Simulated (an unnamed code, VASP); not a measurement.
# Bi (A7 rhombohedral): VASP beside the unnamed code, part 2 of 2

Aim: how closely do two programs agree when they are given the same cell, functional and k mesh? The cell is taken from a series of runs on this material, whose earlier steps may have relaxed, scaled, displaced or heated it; both programs get it as it stands.

VASP 6.6.1 and the unnamed code.

So far. Step 2 (VASP: single point, B3LYP): The run ends at a pressure of 4.08 GPa, with forces up to 0.32 eV/Å.

## 3. The unnamed code: single point, B3LYP

Level of this step: the unnamed code beside VASP: Kohn-Sham DFT, plane waves, B3LYP (unnamed code).

The unnamed code runs on its PAW soft_1 files.

The same cell, functional (in two slightly different forms), mesh and smearing now go to the unnamed code.

Contents of input.yaml:

```yaml
crystal:
  lattice:
    - [2.2628294205, 1.3064451751, 3.8827814405]
    - [-2.2628294205, 1.3064451751, 3.8827814405]
    - [0.0, -2.6128903502, 3.8827814405]
  atoms:
    - { symbol: Bi, position: [0.7634059938, 0.7634059938, 0.7634059938] }
    - { symbol: Bi, position: [0.2365940062, 0.2365940062, 0.2365940062] }
basis:
  ecutwfc: 420
  xc_grid: 2
hamiltonian:
  xc: b3lyp
  pseudopotentials: { kind: paw, paw: { folder: soft_1 } }
kpoints:
  mp_grid: { grid: [6, 6, 6] }
scf:
  occupations: { method: fermi_dirac, width: 0.05 }
  max_iter: 150
output:
  forces: true
  stress: true
checkpoint:
  write: "../Bi.b3lyp.run"
  compress: false
  write_wavefunctions: false
  write_every: 100000
```

Run with:

```bash
dft run input.yaml --threads 4 --pin off --max-ram 13189MiB --backend cpu --events-out ev --progress --plain --runs-dir out
```

Numbers of over 12 decimals in the logs are rounded to 6 here.

The program printed:

```text
Warning: output.stress: scf.convergence.dr2_threshold = 1e-7 eV (the SCF's general default) is looser than the 2e-10 eV advised for a printed stress (1e-10 eV for each atom of the cell: 2). What an SCF threshold leaves in a stress goes as its square root, and in the free energy as the threshold itself, and one threshold admits the most on a small cell: [figures from the program's tests cut] Set scf.convergence.dr2_threshold to 2e-10 eV or tighter. The threshold is an SCF's pass mark: one that does not reach it within its budget of iterations ends unconverged, or closes short of it on a stop that the run arms, and scf.convergence.dr2_threshold's page says what that costs each kind of run
Warning: output.stress: scf.exx.energy_threshold = 1e-6 eV is looser than the 2e-8 eV advised for a stress under a hybrid functional (1e-8 eV for each atom of the cell: 2). Every SCF of the exchange loop can meet its threshold on dr2 while the loop round them stops early: no threshold on dr2 bounds what that leaves in the stress. Set scf.exx.energy_threshold to 2e-8 eV or tighter. The threshold is the loop's pass mark: a loop that does not reach it within its budget of cycles ends unconverged, and scf.exx.energy_threshold's page has the law
Engine: dft, aarch64-unknown-linux-gnu
Pseudopotentials: kind: paw
Pseudopotential: Bi, paw, valence charge 15, recommended cutoff 420 eV (normal), soft_1/Bi.paw
Functional definition: B3LYP
  parameter a0 = 0.2
  parameter ax = 0.72
  parameter ac = 0.81
  exchange = (1 - a0 - ax)*slater_x + ax*b88_x + a0*exact_x
  correlation = (1 - ac)*vwn_rpa_c + ac*lyp_c
Crystal: 2 atoms, lattice volume = 68.871 Å³
Basis set: ecut = 420 eV, 1333 PW (Γ), exchange–correlation on 64×64×64 points (8 copies of the dense FFT grid, shifted against one another)
Bands: 19, of which v1, the nominal top of the filled ones, is band 15 counted from 1 (14 counted from 0)
Symmetry: 12 space group operations
Space group: R-3m (ITA 166), of the structure as read, at distance tolerance 4.1e-5 Å
k-points: 32 of 216
Non-local potential: Bi, projectors of the file, l = 0: 2, l = 1: 2, l = 2: 2, l = 3: 1
PAW form: soft (Blöchl's): semilocal exchange-correlation on the pseudo side does not see the compensation charge
PAW frozen core: Bi, regenerated for the run's functional, and the local potential with it (the file was generated under x = pbe(κ = 0.804, μ = 0.219515), c = pbe(β = 0.066725))
PAW one-centre angular grid: Bi, 590 points (default); XC on 64 Gauss nodes
Initial density: superposition of atomic densities (chi_scale 0.1, normalization cell)
Initial wavefunctions: pseudopotential atomic-orbital guess
Functional: x = 0.1 slater + 0.9 b88, c = 0.19 vwn_rpa + 0.81 lyp, warm-up for x = 0.08 slater + 0.72 b88 + 0.2 exact, c = 0.19 vwn_rpa + 0.81 lyp
iter 1 solved again at ethr=3.11e-4 eV; its pass at ethr=1.00e-1 eV (dr2=9.32e-2 eV) is discarded
SCF iter   1: F=—  HF=-24827.600374 eV  |F-HF|=—  |Δ(HF+E_count)|=         —  Δρ=1.15e-2  dr2=9.03e-2  ethr=3.11e-4  ⟨swp⟩=6.5  Hψ=3723  notcnv=0
preconditioner: auto → none  [insulator: Δε(μ)=0.555 eV  Ē_g=20.386 eV  σ=0.050 eV  W_gap=0.70  n_scr=14 (ndim 8)  ℏωp=24.5 eV  f_vac=0.000  D(μ)=0.44/eV (n_scr^D=0)]
SCF iter   2: F=—  HF=-24827.594171 eV  |F-HF|=—  |Δ(HF+E_count)|=   6.20e-3  Δρ=5.46e-3  dr2=1.91e-2  ethr=3.01e-4  ⟨swp⟩=2.0  Hψ=1217  notcnv=0
iter 3 solved again at ethr=1.19e-6 eV; its pass at ethr=6.36e-5 eV (dr2=3.56e-4 eV) is discarded
SCF iter   3: F=—  HF=-24827.595971 eV  |F-HF|=—  |Δ(HF+E_count)|=   1.80e-3  Δρ=8.55e-4  dr2=3.78e-4  ethr=1.19e-6  ⟨swp⟩=3.7  Hψ=2748  notcnv=0
SCF iter   4: F=—  HF=-24827.595913 eV  |F-HF|=—  |Δ(HF+E_count)|=   5.88e-5  Δρ=2.62e-4  dr2=2.26e-5  ethr=1.19e-6  ⟨swp⟩=3.0  Hψ=1538  notcnv=0
SCF iter   5: F=—  HF=-24827.595924 eV  |F-HF|=—  |Δ(HF+E_count)|=   1.11e-5  Δρ=3.13e-5  dr2=1.33e-6  ethr=7.54e-8  ⟨swp⟩=3.3  Hψ=1259  notcnv=0
SCF iter   6: F=—  HF=-24827.595924 eV  |F-HF|=—  |Δ(HF+E_count)|=   2.20e-7  Δρ=1.44e-5  dr2=1.65e-7  ethr=4.42e-9  ⟨swp⟩=3.2  Hψ=1478  notcnv=0
SCF iter   7: F=—  HF=-24827.595924 eV  |F-HF|=—  |Δ(HF+E_count)|=   6.07e-8  Δρ=3.30e-6  dr2=5.06e-9  ethr=5.49e-10  ⟨swp⟩=3.0  Hψ=1440  notcnv=0
SCF iter   8: F=—  HF=-24827.595924 eV  |F-HF|=—  |Δ(HF+E_count)|=   2.52e-9  Δρ=1.27e-6  dr2=1.11e-9  ethr=1.69e-11  ⟨swp⟩=4.0  Hψ=1848  notcnv=0
[...]
SCF 1 converged in 9 iterations: F = -24827.595924 eV  dr2 = 6.78e-11
  greatest PAW one-centre occupation: 0.988 electrons in one spin orbital (limit 2), on the Bi atom at site 1 (counted from 0), in its partial waves of l = 2
Initial density: handed on by an earlier stage of this run
Initial wavefunctions: those handed on with the density
Functional: x = 0.08 slater + 0.72 b88 + 0.2 exact, c = 0.19 vwn_rpa + 0.81 lyp
Frozen-core exchange: fock
[...]
preconditioner: auto → none  [insulator: Δε(μ)=0.976 eV  Ē_g=10.405 eV  σ=0.050 eV  W_gap=0.75  n_scr=14 (ndim 8)  ℏωp=14.1 eV  f_vac=0.008  D(μ)=0.44/eV (n_scr^D=0)]
[...]
SCF 2 converged in 6 iterations: F = -24828.602624 eV  dr2 = 1.10e-8
  Residual-converged pass: ⟨swp⟩=3.0  Hψ=1507  notcnv=0  max |occ|·‖R‖ = 6.4e-6 eV (tolerance 6.7e-6 eV)  dr2=1.13e-8  dr2_onsite=2.43e-9  max |Δocc| = 1.7e-11
hybrid outer 1: dexx = +4.328e-3 eV, tail = 2.69e-3 eV
Frozen-core exchange: fock
[...]
preconditioner: auto → Kerker (q_TF=auto, 2.375 Å⁻¹)  [metal: Δε(μ)=0.103 eV  Ē_g=10.427 eV  σ=0.050 eV  W_gap=0.41  n_scr=14 (ndim 8)  ℏωp=14.1 eV  f_vac=0.007  D(μ)=0.37/eV (n_scr^D=0)]
[...]
SCF 3 stopped early in 4 iterations: F = -24828.609755 eV  dr2 = 4.38e-5
  Residual-converged pass: ⟨swp⟩=4.1  Hψ=1958  notcnv=0  max |occ|·‖R‖ = 6.6e-6 eV (tolerance 6.7e-6 eV)  dr2=4.36e-5  dr2_onsite=5.13e-7  max |Δocc| = 6.9e-9
hybrid outer 2: dexx = +2.702e-3 eV, tail = 8.34e-3 eV, Δε = 2.31e-1 eV (about 4.16e-2 eV left of the loop's levels), ΔF = 5.52e-2 eV/Å (tail 2.08e-1)
Frozen-core exchange: fock
[...]
preconditioner: auto → none  [insulator: Δε(μ)=0.322 eV  Ē_g=10.430 eV  σ=0.050 eV  W_gap=0.91  n_scr=14 (ndim 8)  ℏωp=14.1 eV  f_vac=0.007  D(μ)=0.07/eV (n_scr^D=0)]
[...]
SCF iter   4: F=—  HF=-24828.609921 eV  |F-HF|=—  |Δ(HF+E_count)|=   3.28e-8  Δρ=3.52e-6  dr2=1.53e-7  ethr=5.06e-10  ⟨swp⟩=3.2  Hψ=1410  notcnv=0  defer=5
SCF iter   5: F=—  HF=-24828.609922 eV  |F-HF|=—  |Δ(HF+E_count)|=   8.01e-7  Δρ=4.07e-6  dr2=1.69e-8  ethr=2.87e-11  ⟨swp⟩=4.7  Hψ=2146  notcnv=0  defer=2
SCF iter   6: F=—  HF=-24828.609922 eV  |F-HF|=—  |Δ(HF+E_count)|=  7.60e-10  Δρ=7.15e-7  dr2=9.85e-9  ethr=2.46e-11  ⟨swp⟩=2.0  Hψ=1092  notcnv=0
Mixer restart at iter 6: flushing history
SCF iter   7: F=—  HF=-24828.609922 eV  |F-HF|=—  |Δ(HF+E_count)|=   4.05e-8  Δρ=1.09e-6  dr2=1.43e-9  ethr=1.33e-12  ⟨swp⟩=4.5  Hψ=1814  notcnv=0  defer=1
SCF iter   8: F=—  HF=-24828.609922 eV  |F-HF|=—  |Δ(HF+E_count)|=   2.80e-9  Δρ=5.12e-7  dr2=3.29e-10  ethr=1.33e-12  ⟨swp⟩=3.7  Hψ=1579  notcnv=0  defer=1
SCF iter   9: F=—  HF=-24828.609922 eV  |F-HF|=—  |Δ(HF+E_count)|=  4.91e-10  Δρ=3.30e-7  dr2=1.38e-10  ethr=1.00e-12  ⟨swp⟩=3.5  Hψ=1256  notcnv=0
SCF iter  10: F=-24828.609922 eV  HF=-24828.609922 eV  |F-HF|=1.46e-11  |Δ(HF+E_count)|=  1.82e-11  Δρ=5.05e-8  dr2=1.84e-12  ethr=1.00e-12  ⟨swp⟩=2.9  Hψ=1151  notcnv=0
SCF 4 converged in 10 iterations: F = -24828.609922 eV  dr2 = 1.84e-12
  Residual-converged pass: ⟨swp⟩=5.0  Hψ=2128  notcnv=0  max |occ|·‖R‖ = 9.8e-9 eV (tolerance 1.0e-8 eV)  dr2=7.14e-13  dr2_onsite=7.13e-14  max |Δocc| = 1.1e-13
hybrid outer 3: dexx = +1.354e-5 eV, tail = 1.18e-4 eV, Δε = 5.11e-2 eV (about 7.64e-4 eV left of the loop's levels), ΔF = 5.23e-3 eV/Å (tail 1.97e-2)
Frozen-core exchange: fock
SCF iter   1: F=—  HF=-24828.609922 eV  |F-HF|=—  |Δ(HF+E_count)|=         —  Δρ=5.49e-7  dr2=2.67e-10  ethr=1.00e-10  ⟨swp⟩=6.1  Hψ=1476  notcnv=0
preconditioner: auto → none  [insulator: Δε(μ)=0.339 eV  Ē_g=10.430 eV  σ=0.050 eV  W_gap=0.93  n_scr=14 (ndim 8)  ℏωp=14.1 eV  f_vac=0.008  D(μ)=0.06/eV (n_scr^D=0)]
SCF iter   2: F=-24828.609922 eV  HF=-24828.609922 eV  |F-HF|=2.18e-11  |Δ(HF+E_count)|=  4.29e-10  Δρ=2.98e-7  dr2=5.05e-11  ethr=1.00e-12  ⟨swp⟩=4.0  Hψ=1651  notcnv=0
SCF 5 converged in 2 iterations: F = -24828.609922 eV  dr2 = 5.05e-11
  Residual-converged pass: ⟨swp⟩=3.0  Hψ=1382  notcnv=0  max |occ|·‖R‖ = 2.3e-7 eV (tolerance 2.7e-7 eV)  dr2=5.06e-11  dr2_onsite=6.19e-13  max |Δocc| = 3.7e-14
hybrid outer 4: dexx = +5.511e-10 eV, tail = 1.03e-10 eV, Δε = 3.38e-4 eV (about 8.43e-5 eV left of the loop's levels), ΔF = 3.58e-5 eV/Å (tail 4.20e-5)
hybrid SCF converged: 4 outer / 22 inner (+9 warm-up), last move |dexx| = 5.51e-10 eV, tail = 1.03e-10 eV
Stability not checked: this state was not tested for a lower state beside it, because the functional holds exact exchange (a hybrid, or Hartree-Fock), whose exchange loop this test does not read (fock_operator; see scf.lower_state_search)
Free energy (F): -24828.609922 eV
Frozen-core exchange: fock
Harris-Foulkes:  -24828.609922 eV  (|F-HF|=2.18e-11)
Internal energy: -24828.609225 eV  (E = F + TS)
E sigma→0 (E₀):  -24828.609574 eV
Entropy (-TS):   -0.000697 eV (-0.348 meV/atom)
Fermi energy:    10.090675 eV
--- Per-component energies (eV) ---
  E_band       = -252.078408
  E_kinetic    = 509.839762
  E_local      = -2674.012898  (includes V_loc(G=0)·N_el)
  E_nonlocal   = 811.822383
  E_hartree    = 999.486449
  E_xc         = -246.672906
  E_vxc        = -211.489198  (∫ρ·V_xc dr)
  E_exx        = -65.710488  (= α·E_x^exact, valence–valence)
  E_paw        = -21348.076607  (= ΣΔE_a)
  E_vpaw       = -555.790833  (= ΣTr[D̂ρ^β])
  E_aug_tail   = 0.000461  (compensation charges beyond the density's cutoff)
  E_ewald      = -2815.400573
  E_core_change = 0.115191  (= ΣΔE_core)
  E_smearing   = -0.000697  (= −TS)
  E_closure    = 0.000000  (closes the sum)
  Σ components = -24828.609922   (vs F -24828.609922, Δ=0.00e0)
--- Forces (eV/Å), atoms counted from 1 ---
  atom   1  Bi     0.00000000     0.00000000     0.35722428
  atom   2  Bi     0.00000000    -0.00000000    -0.35722428
  max |Σ_I F_I| component: 4.19e-18 eV/Å
--- Stress (GPa, compression-positive) ---
        3.775238      -0.000000      -0.000000
       -0.000000       3.775238       0.000000
       -0.000000       0.000000       4.527262
  P = ⅓ Tr σ = 4.0259 GPa (40.259 kbar)
--- Band table (eV; the first three rows and the last of 32) ---
  k-point 0: bands = [... 11 lower, 1.9090, 8.1559, 8.4459, 8.4459, 13.4914, 13.8238]
  k-point 1: bands = [... 11 lower, 1.2055, 8.2917, 8.4795, 8.6024, 12.6519, 12.9728]
  k-point 2: bands = [... 11 lower, -0.3343, 8.4909, 8.6214, 9.1116, 11.1459, 11.6936]
  k-point 31: bands = [... 11 lower, -1.1645, 9.3082, 9.3082, 9.3276, 11.0056, 11.0056]
  guard bands above this table: 2 of the run's 19 bands. The solve was not asked for them (output.publish_guard_bands: true or output.eigenvalues: true publishes all)
```

Elapsed: 21 s, on 4 threads of Arm Neoverse V2, shared host; peak memory 1.7 GiB.

The run ends at a pressure of 4.03 GPa, with forces up to 0.36 eV/Å.

## 4. Comparison

Known differences besides the potentials themselves: exact exchange at q = 0 is treated differently, which shows on coarse meshes; VASP keeps PBE cores, the unnamed code makes them for the functional; the cutoff is 420 eV in the unnamed code and 400 eV in VASP; VASP's log shows a relativistic correction to its local exchange, the unnamed code's none; VASP takes a coarser grid for exact exchange (PRECFOCK = Fast). Total energies have different zeros and are not compared.

The two programs side by side:

```csv
quantity,unnamed code,VASP,difference
pressure (GPa),4.03,4.08,-0.06
gap on the k mesh (eV),0.339,0.380,-0.041
```

Forces (eV/Å; atoms numbered as in POSCAR):

```csv
atom,"unnamed code x, y, z","VASP x, y, z"
Bi1,"0.000, 0.000, 0.357","0.000, 0.000, 0.321"
Bi2,"0.000, 0.000, -0.357","0.000, 0.000, -0.321"
```

The forces differ by 21 meV/Å r.m.s., which is 11.3 % of the r.m.s. force of 0.185 eV/Å (both taken over all components). A gap on the mesh is an upper bound, since the band edges may lie between its points; neither run holds spin-orbit coupling, which can move the band edges of a compound of Bi.

## 5. What came out

```
r.m.s. force difference (single point, B3LYP)         : 21 meV/Å
difference in gap on the k mesh (single point, B3LYP) : -0.041 eV
```

**Reading.** The r.m.s. force difference is 21 meV/Å (single point, B3LYP), beyond the 12 meV/Å picked in this series as the mark of a large difference. What causes the difference of the single point, B3LYP pair stays open here. How closely two codes agree says nothing of how well the functional describes the real material.

[Lines on the potential files, build, host, timing and source positions are cut from VASP's logs without a mark.]

[Logs are printed without paths, hosts, clocks, repeated set-up lines and the standing remarks that a program may print on its own settings, such as how far it seeks lower states.]

[Hosts, paths, dates, database ids (printed as entryN), source tags and the programs' standing remarks are cut or masked in the printed files.]

[VASP runs that did not converge can be left out without a line of their own.]
